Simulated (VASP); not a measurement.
# CrB4 (Pnnm) in VASP: relaxation of cell and atoms with PBEsol

Aim: the relaxation of cell and atoms of CrB4 with PBEsol.

Program: VASP 6.6.1. These are calculated values, not measurements. Logs are shortened: lines on timing, memory, paths and dates and some standing lists are left out, and cuts for length are marked.

### Step 1. The cell of the first run

It takes space group Pnnm (No. 58, orthorhombic). Conventional cell: a = 4.720 Å, b = 5.469 Å, c = 2.850 Å, α = 90.00°, β = 90.00°, γ = 90.00°. Within 2.7 Å of Cr (site symmetry 2/m) lie 12 B at 2.05 to 2.25 Å. B (site symmetry m) has 5 B at 1.73 to 2.13 Å and 3 Cr at 2.15 to 2.25 Å within 2.3 Å. Within 2.3 Å of B (site symmetry m) lie 4 B at 1.73 to 1.85 Å and 3 Cr at 2.05 to 2.17 Å.

### Step 2. Relaxation of cell and atoms, PBEsol

File INCAR:

```
PREC = Accurate
ENCUT = 600
EDIFF = 1E-7
ISMEAR = 0
SIGMA = 0.1
LREAL = False
LASPH = True
NELM = 80
ALGO = Normal
ISIF = 3
LWAVE = False
LCHARG = False
GGA = PS
IBRION = 2
NSW = 70
EDIFFG = -0.005
```

File KPOINTS:

```
Automatic mesh
0
Gamma
  8 8 12
```

File POSCAR:

```
CrB4
1.0
    4.7195121040      0.0000000000      0.0000000000
    0.0000000000      5.4692996420      0.0000000000
    0.0000000000      0.0000000000      2.8497936470
Cr B
2 8
Direct
    0.5000000000      0.5000000000      0.5000000000
    0.0000000000      0.0000000000      0.0000000000
    0.6647891417      0.8666942322      0.5000000000
    0.3352108583      0.1333057678      0.5000000000
    0.1647891417      0.6333057678      0.0000000000
    0.8352108583      0.3666942322      0.0000000000
    0.7237594832      0.1791149525      0.5000000000
    0.2762405168      0.8208850475      0.5000000000
    0.2237594832      0.3208850475      0.0000000000
    0.7762405168      0.6791149525      0.0000000000
```

Potentials or basis: VASP PAW PBE potentials, release 64 (Cr_pv, B).

Started as:

```
$ cat potpaw_PBE.64/Cr_pv/POTCAR potpaw_PBE.64/B/POTCAR > POTCAR
$ mpirun -np 1 vasp_std > vasp.out
```

OUTCAR:

```text
PREC = Accurate
   ENCUT = 600
   EDIFF = 1E-7
   ISMEAR = 0
   LREAL = False
   LASPH = True
   NELM = 80
   ISIF = 3
   GGA = PS
   IBRION = 2
   NSW = 70
   EDIFFG = -0.005

 ion  position               nearest neighbor table
   1  0.500  0.500  0.500-   7 2.05   8 2.05   3 2.15   4 2.15   9 2.17  10 2.17   9 2.17  10 2.17
                             5 2.25   6 2.25   5 2.25   6 2.25
   2  0.000  0.000  0.000-   9 2.05  10 2.05   5 2.15   6 2.15   7 2.17   8 2.17   7 2.17   8 2.17
                             3 2.25   4 2.25   3 2.25   4 2.25
   3  0.665  0.867  0.500-   7 1.73  10 1.83  10 1.83   8 1.85   4 2.13   1 2.15   2 2.25   2 2.25

   4  0.335  0.133  0.500-   8 1.73   9 1.83   9 1.83   7 1.85   3 2.13   1 2.15   2 2.25   2 2.25

   5  0.165  0.633  0.000-   9 1.73   8 1.83   8 1.83  10 1.85   6 2.13   2 2.15   1 2.25   1 2.25

   6  0.835  0.367  0.000-  10 1.73   7 1.83   7 1.83   9 1.85   5 2.13   2 2.15   1 2.25   1 2.25

   7  0.724  0.179  0.500-   3 1.73   6 1.83   6 1.83   4 1.85   1 2.05   2 2.17   2 2.17
   8  0.276  0.821  0.500-   4 1.73   5 1.83   5 1.83   3 1.85   1 2.05   2 2.17   2 2.17
   9  0.224  0.321  0.000-   5 1.73   4 1.83   4 1.83   6 1.85   2 2.05   1 2.17   1 2.17
  10  0.776  0.679  0.000-   6 1.73   3 1.83   3 1.83   5 1.85   2 2.05   1 2.17   1 2.17

  LATTYP: Found a simple orthorhombic cell.
 ALAT       =     2.8497936470
 B/A-ratio  =     1.6560890677
 C/A-ratio  =     1.9191914642

  Lattice vectors:

 A1 = (   0.0000000000,   0.0000000000,   2.8497936470)
 A2 = (   4.7195121040,   0.0000000000,   0.0000000000)
 A3 = (   0.0000000000,   5.4692996420,   0.0000000000)

Analysis of symmetry for initial positions (statically):
=====================================================================
 Subroutine PRICEL returns:
 Original cell was already a primitive cell.

 Routine SETGRP: Setting up the symmetry group for a
 simple orthorhombic supercell.

 Subroutine GETGRP returns: Found  8 space group operations
 (whereof  4 operations were pure point group operations)
 out of a pool of  8 trial point group operations.

The static configuration has the point symmetry C_2h.
 The point group associated with its full space group is D_2h.

Analysis of symmetry for dynamics (positions and initial velocities):
=====================================================================
 Subroutine PRICEL returns:
 Original cell was already a primitive cell.

 Routine SETGRP: Setting up the symmetry group for a
 simple orthorhombic supercell.

 Subroutine GETGRP returns: Found  8 space group operations
 (whereof  4 operations were pure point group operations)
 out of a pool of  8 trial point group operations.

The dynamic configuration has the point symmetry C_2h.
 The point group associated with its full space group is D_2h.

 Subroutine INISYM returns: Found  8 space group operations
 (whereof  4 operations are pure point group operations),
 and found     1 'primitive' translations

----------------------------------------------------------------------------------------

                                     Primitive cell

  volume of cell :      73.5601

  direct lattice vectors                    reciprocal lattice vectors
     4.719512104  0.000000000  0.000000000     0.211886309  0.000000000  0.000000000
     0.000000000  5.469299642  0.000000000     0.000000000  0.182838766  0.000000000
     0.000000000  0.000000000  2.849793647     0.000000000  0.000000000  0.350902600

  length of vectors
     4.719512104  5.469299642  2.849793647     0.211886309  0.182838766  0.350902600

  position of ions in fractional coordinates (direct lattice)
     0.500000000  0.500000000  0.500000000
     0.000000000  0.000000000  0.000000000
     0.664789142  0.866694232  0.500000000
     0.335210858  0.133305768  0.500000000
     0.164789142  0.633305768  0.000000000
     0.835210858  0.366694232  0.000000000
     0.723759483  0.179114953  0.500000000
     0.276240517  0.820885047  0.500000000
     0.223759483  0.320885047  0.000000000
     0.776240517  0.679114953  0.000000000

  ion indices of the primitive-cell ions
   primitive index   ion index
[... 28 lines left out ...]

  Shift w.r.t. Gamma in fractional coordinates (k-lattice)
     0.000000000  0.000000000  0.000000000

 Subroutine IBZKPT returns following result:
 ===========================================

 Found    175 irreducible k-points:

 Following reciprocal coordinates:
            Coordinates               Weight
  0.000000  0.000000  0.000000      1.000000
  0.125000  0.000000  0.000000      2.000000
  0.250000  0.000000  0.000000      2.000000
  0.375000  0.000000  0.000000      2.000000
  0.500000  0.000000  0.000000      1.000000
  0.000000  0.125000  0.000000      2.000000
[... 16 lines left out ...]
  0.250000  0.500000  0.000000      2.000000
  0.375000  0.500000  0.000000      2.000000
 [... further k-points ...]
   k-points           NKPTS =    175   k-points in BZ     NKDIM =    175   number of bands    NBANDS=     30
   number of dos      NEDOS =    301   number of ions     NIONS =     10
   total plane-waves  NPLWV =  46080
   dimension x,y,z NGX =    40 NGY =   48 NGZ =   24
   dimension x,y,z NGXF=    80 NGYF=   96 NGZF=   48
   ions per type =               2   8
   NGX,Y,Z   is equivalent  to a cutoff of  14.09, 14.59, 14.00 a.u.
   NGXF,Y,Z  is equivalent  to a cutoff of  28.18, 29.18, 28.00 a.u.
 SYSTEM =  unknown system
   PREC   = accura    normal or accurate (medium, high low for compatibility)
   ISTART =      0    job   : 0-new  1-cont  2-samecut
   ICHARG =      2    charge: 1-file 2-atom 10-const
   ISPIN  =      1    spin polarized calculation?
   LNONCOLLINEAR =      F non collinear calculations
   LSORBIT =      F    spin-orbit coupling
   LASPH  =      T    aspherical Exc in radial PAW
   ENCUT  =  600.0 eV  44.10 Ry    6.64 a.u.   9.43 10.92  5.69*2*pi/ulx,y,z
   NELM   =     80;   NELMIN=  2; NELMDL= -5     # of ELM steps
   EDIFF  = 0.1E-06   stopping-criterion for ELM
   LREAL  =      F    real-space projection
   EDIFFG = -.5E-02   stopping-criterion for IOM
   NSW    =     70    number of steps for IOM
   IBRION =      2    ionic relax: 0-MD 1-quasi-New 2-CG
   NFREE  =      1    steps in history (QN), initial steepest desc. (CG)
   ISIF   =      3    stress and relaxation
   ISYM   =      2    0-nonsym 1-usesym 2-fastsym
   POTIM  = 0.5000    time-step for ionic-motion
   TEBEG  =    0.0;   TEEND  =   0.0 temperature during run
   PSTRESS=    0.0 pullay stress
   NELECT =      48.0000    total number of electrons
   NUPDOWN=      -1.0000    fix difference up-down
   EMIN   =  10.00;   EMAX   =-10.00  energy-range for DOS
   EFERMI =   0.00;   METHOD = LEGACY
   ISMEAR =     0;   SIGMA  =   0.10  broadening in eV -4-tet -1-fermi 0-gaus
   EFERMI_NEDOS =   21; number of points for ismear=-14 and -15
   IALGO  =     38    algorithm
   IMIX   =      4    mixing-type and parameters
     AMIX     =   0.40;   BMIX     =  1.00
     AMIX_MAG =   1.60;   BMIX_MAG =  1.00
  volume/ion in A,a.u.               =       7.36        49.64
  Fermi-wavevector in a.u.,A,eV,Ry     =   1.419955  2.683325 27.433038  2.016271
  Thomas-Fermi vector in A             =   2.540921
   LORBIT       =      0    0 simple, 1 ext, 2 COOP (PROOUT), +10 PAW based schemes
   GGA     = PS    functional components
   LHFCALC =     F    Hartree Fock is set to
   AEXX    =    0.0000 exact exchange contribution
   IVDW    =     0    specifies the selected vdW correction
   LEPSILON=     F    determine dielectric tensor
   LRPA    =     F    only Hartree local field effects (RPA)
 conjugate gradient relaxation of ions
 non-spin polarized calculation
 Gauss-broadening in eV      SIGMA  =   0.10
  energy-cutoff  :      600.00
  volume of cell :       73.56
 maximum number of plane-waves:      2484
 NGX is ok and might be reduce to    40
   NGX = 19   NGY = 21   NGZ = 11

--------------------------------------- Ionic step        1  -------------------------------------------

 number of electron      47.9999992 magnetization

 Free energy of the ion-electron system (eV)
  ---------------------------------------------------
  ext. energy  EPLUGINS =         0.00000000
  ---------------------------------------------------
  free energy    TOTEN  =       -80.32561806 eV

  energy without entropy =      -80.32078361  energy(sigma->0) =      -80.32320084

------------------------ aborting loop because EDIFF is reached ----------------------------------------

  FORCE on cell =-STRESS in cart. coord.  units (eV):
  Direction    XX          YY          ZZ          XY          YZ          ZX
  --------------------------------------------------------------------------------------
  -------------------------------------------------------------------------------------
  Total       -2.5759244     -2.1029088     -2.4858508      0.0000000      0.0000000      0.0000000
  in kB      -56.1049866    -45.8024576    -54.1431349      0.0000000      0.0000000      0.0000000
  external PRESSURE =     -52.0168597 kB  Pullay stress =       0.0000000 kB
[... 113 lines left out ...]
  FREE ENERGIE OF THE ION-ELECTRON SYSTEM (eV)
  ---------------------------------------------------
  free  energy   TOTEN  =       -80.3481641822 eV

  energy  without entropy=      -80.3434292646  energy(sigma->0) =      -80.34579672

[... ionic steps 4 to 12 ...]

--------------------------------------- Ionic step       13  -------------------------------------------

 number of electron      48.0000002 magnetization

------------------------ aborting loop because EDIFF is reached ----------------------------------------
[... 83 lines left out ...]
--------------------------------------- Ionic step       15  -------------------------------------------

 number of electron      48.0000002 magnetization

 Free energy of the ion-electron system (eV)
  ---------------------------------------------------
  ext. energy  EPLUGINS =         0.00000000
  ---------------------------------------------------
  free energy    TOTEN  =       -80.35037568 eV

  energy without entropy =      -80.34578095  energy(sigma->0) =      -80.34807831

 E-fermi :   8.9688     XC(G=0): -12.9861

 val. band max:        8.9539385434   @ k =   0.2500   0.1250   0.0833
 cond. band min:       8.9732495876   @ k =   0.2500   0.1250   0.0000
 fundamental gap:      0.0193110442
 Fermi energy:         8.9688375595

 k-point     1 :       0.0000    0.0000    0.0000
  band No.  band energies     occupation
      1     -33.9404      2.00000
      2     -33.9366      2.00000
      3     -33.9059      2.00000
      4     -33.9042      2.00000
      5     -33.9004      2.00000
      6     -33.8962      2.00000
[... 781 lines left out ...]
     29      12.5880      0.00000
     30      12.5880      0.00000

 [... further k-points ...]

------------------------ aborting loop because EDIFF is reached ----------------------------------------

  FORCE on cell =-STRESS in cart. coord.  units (eV):
  Direction    XX          YY          ZZ          XY          YZ          ZX
  --------------------------------------------------------------------------------------
  -------------------------------------------------------------------------------------
  Total        0.0114510      0.0057712      0.0075955      0.0000000      0.0000000      0.0000000
  in kB        0.2543934      0.1282133      0.1687413      0.0000000      0.0000000      0.0000000
  external PRESSURE =       0.1837827 kB  Pullay stress =       0.0000000 kB
[... 25 lines left out ...]
  FREE ENERGIE OF THE ION-ELECTRON SYSTEM (eV)
  ---------------------------------------------------
  free  energy   TOTEN  =       -80.3503756774 eV

  energy  without entropy=      -80.3457809480  energy(sigma->0) =      -80.34807831

 reached required accuracy - stopping structural energy minimisation
```

Wall time 1.6 h (1 thread of Intel Xeon 8259CL, shared host); peak memory 0.5 GiB.

Results:

- Free energy: -80.3504 eV
- Relaxed volume: 7.21 Å³/atom
- Relaxed cell: a = 4.682 Å, b = 5.449 Å, c = 2.827 Å, α = 90.00°, β = 90.00°, γ = 90.00°
- Space group after relaxing (to 0.1 Å): Pnnm (No. 58)
- Energy gained by relaxing: 2.5 meV/atom
- Ionic steps: 15
- Pressure after relaxing: 0.0 GPa
- Band gap on the k mesh: zero (bands 24 and 25 overlap by 0.30 eV)

The path:
```tsv
step	energy change (eV)	largest force (eV/Å)	pressure (GPa)	volume (Å³)
1	0.0000	0.0501	-5.20	73.56
2	-0.0045	0.0824	5.13	71.05
3	-0.0225	0.0356	0.09	72.22
4	-0.0236	0.0454	-0.05	72.16
5	-0.0237	0.0406	-0.02	72.18
6	-0.0239	0.0255	-0.01	72.17
7	-0.0240	0.0399	0.01	72.16
8	-0.0241	0.0346	0.00	72.16
9	-0.0244	0.0228	-0.03	72.14
10	-0.0245	0.0370	-0.06	72.12
11	-0.0246	0.0245	-0.05	72.13
12	-0.0247	0.0152	0.05	72.11
13	-0.0247	0.0074	0.14	72.09
14	-0.0247	0.0055	-0.13	72.15
15	-0.0248	0.0014	0.02	72.12
```

Final structure:
```xyz
10
Lattice="4.6815 0.0000 0.0000 0.0000 5.4487 0.0000 0.0000 0.0000 2.8272" Properties=species:S:1:pos:R:3 pbc="T T T"
Cr    2.3408    2.7244    1.4136
Cr    0.0000    0.0000    0.0000
B     3.1047    4.7314    1.4136
B     1.5769    0.7173    1.4136
B     0.7639    3.4417    0.0000
B     3.9177    2.0070    2.8272
B     3.3978    0.9823    1.4136
B     1.2837    4.4664    1.4136
B     1.0571    1.7420    0.0000
B     3.6245    3.7067    0.0000
```

Levels at points of the mesh, in eV from the Fermi level:
```
           k point  band 22  band 23  band 24  band 25  band 26  band 27
(0.00, 0.00, 0.00)    -0.78    -0.71     0.06     0.26     0.59     2.61
(0.50, 0.00, 0.00)    -1.41    -1.24    -1.24     1.77     1.77     1.79
(0.00, 0.50, 0.00)    -1.83    -0.48    -0.48     1.48     1.48     1.82
(0.50, 0.50, 0.00)    -1.93    -0.18    -0.18     0.27     0.27     2.33
(0.00, 0.00, 0.50)    -2.93    -0.77    -0.77     1.51     1.51     1.61
(0.50, 0.00, 0.50)    -1.85    -0.62    -0.62     0.94     0.94     1.63
(0.00, 0.50, 0.50)    -3.54    -1.99    -1.99     1.54     1.54     2.19
(0.50, 0.50, 0.50)    -2.58    -1.37    -1.37     1.04     1.04     1.51
```

Caveat: the PAW data sets were made with another functional, which shifts forces and pressure a little; the run has no spin polarisation.
